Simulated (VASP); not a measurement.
**ZrSeS: single point with PBE**

ZrSeS:

```
Zr Se S
1.0
     3.75002    0.00000    0.00000
    -1.87501    3.24762    0.00000
     0.00000    0.00000    6.23482
Zr Se S
1 1 1
Direct
  0.00000 0.00000 0.01251
  0.66667 0.33333 0.75338
  0.33333 0.66667 0.23411
```

The cell comes from a database or a generator and needn't be the stable form of this composition.

```
Program             : VASP 6.6.1
Task                : single point
Functional          : PBE
Potentials or basis : VASP PAW PBE potentials, release 64 (Zr_sv_GW, Se_GW, S_GW)
Cutoff              : 450 eV
k mesh              : 3 × 3 × 2
Occupations         : gaussian, width 0.02 eV
Spin                : no spin polarisation
```

| Property | Result |
| --- | --- |
| Pressure | 1.1 GPa |
| Largest force | 0.058 eV/Å |
| Band gap on the k mesh | 0.80 eV, indirect (least direct gap 1.18 eV) |

Forces on the atoms (eV/Å):
```
Zr   0.000  0.000  0.012
Se   0.000  0.000  0.046
S    0.000  0.000 -0.058
```

Stress tensor (GPa, compression positive):
```
1.50 0.00 0.00
0.00 1.50 0.00
0.00 0.00 0.30
```

Levels at points of the mesh, in eV from the valence-band top:
```csv
k point,band 9,band 10,band 11,band 12,band 13,band 14,band 15,band 16
"(0.00, 0.00, 0.00)",-2.93,-0.22,0.00,0.00,1.18,1.18,1.87,4.58
"(0.00, 0.00, 0.50)",-2.91,-1.80,-0.10,-0.10,1.16,1.16,2.20,4.85
```

It took 16 s on 1 thread of Intel(R) Xeon(R) Platinum 8488C (Sapphire Rapids), with other jobs on the host, peak memory 0.18 GiB.

Caveat: the k mesh is coarse (spacing up to 0.64 Å⁻¹), so the values aren't converged; an odd mesh through Γ misses points on the zone boundary, where band edges often lie; this functional lacks dispersion, which binds the layers, so the pressure and a relaxed spacing across them are unreliable. Expect the measured gap to be larger: semilocal functionals such as PBE lack the derivative discontinuity.
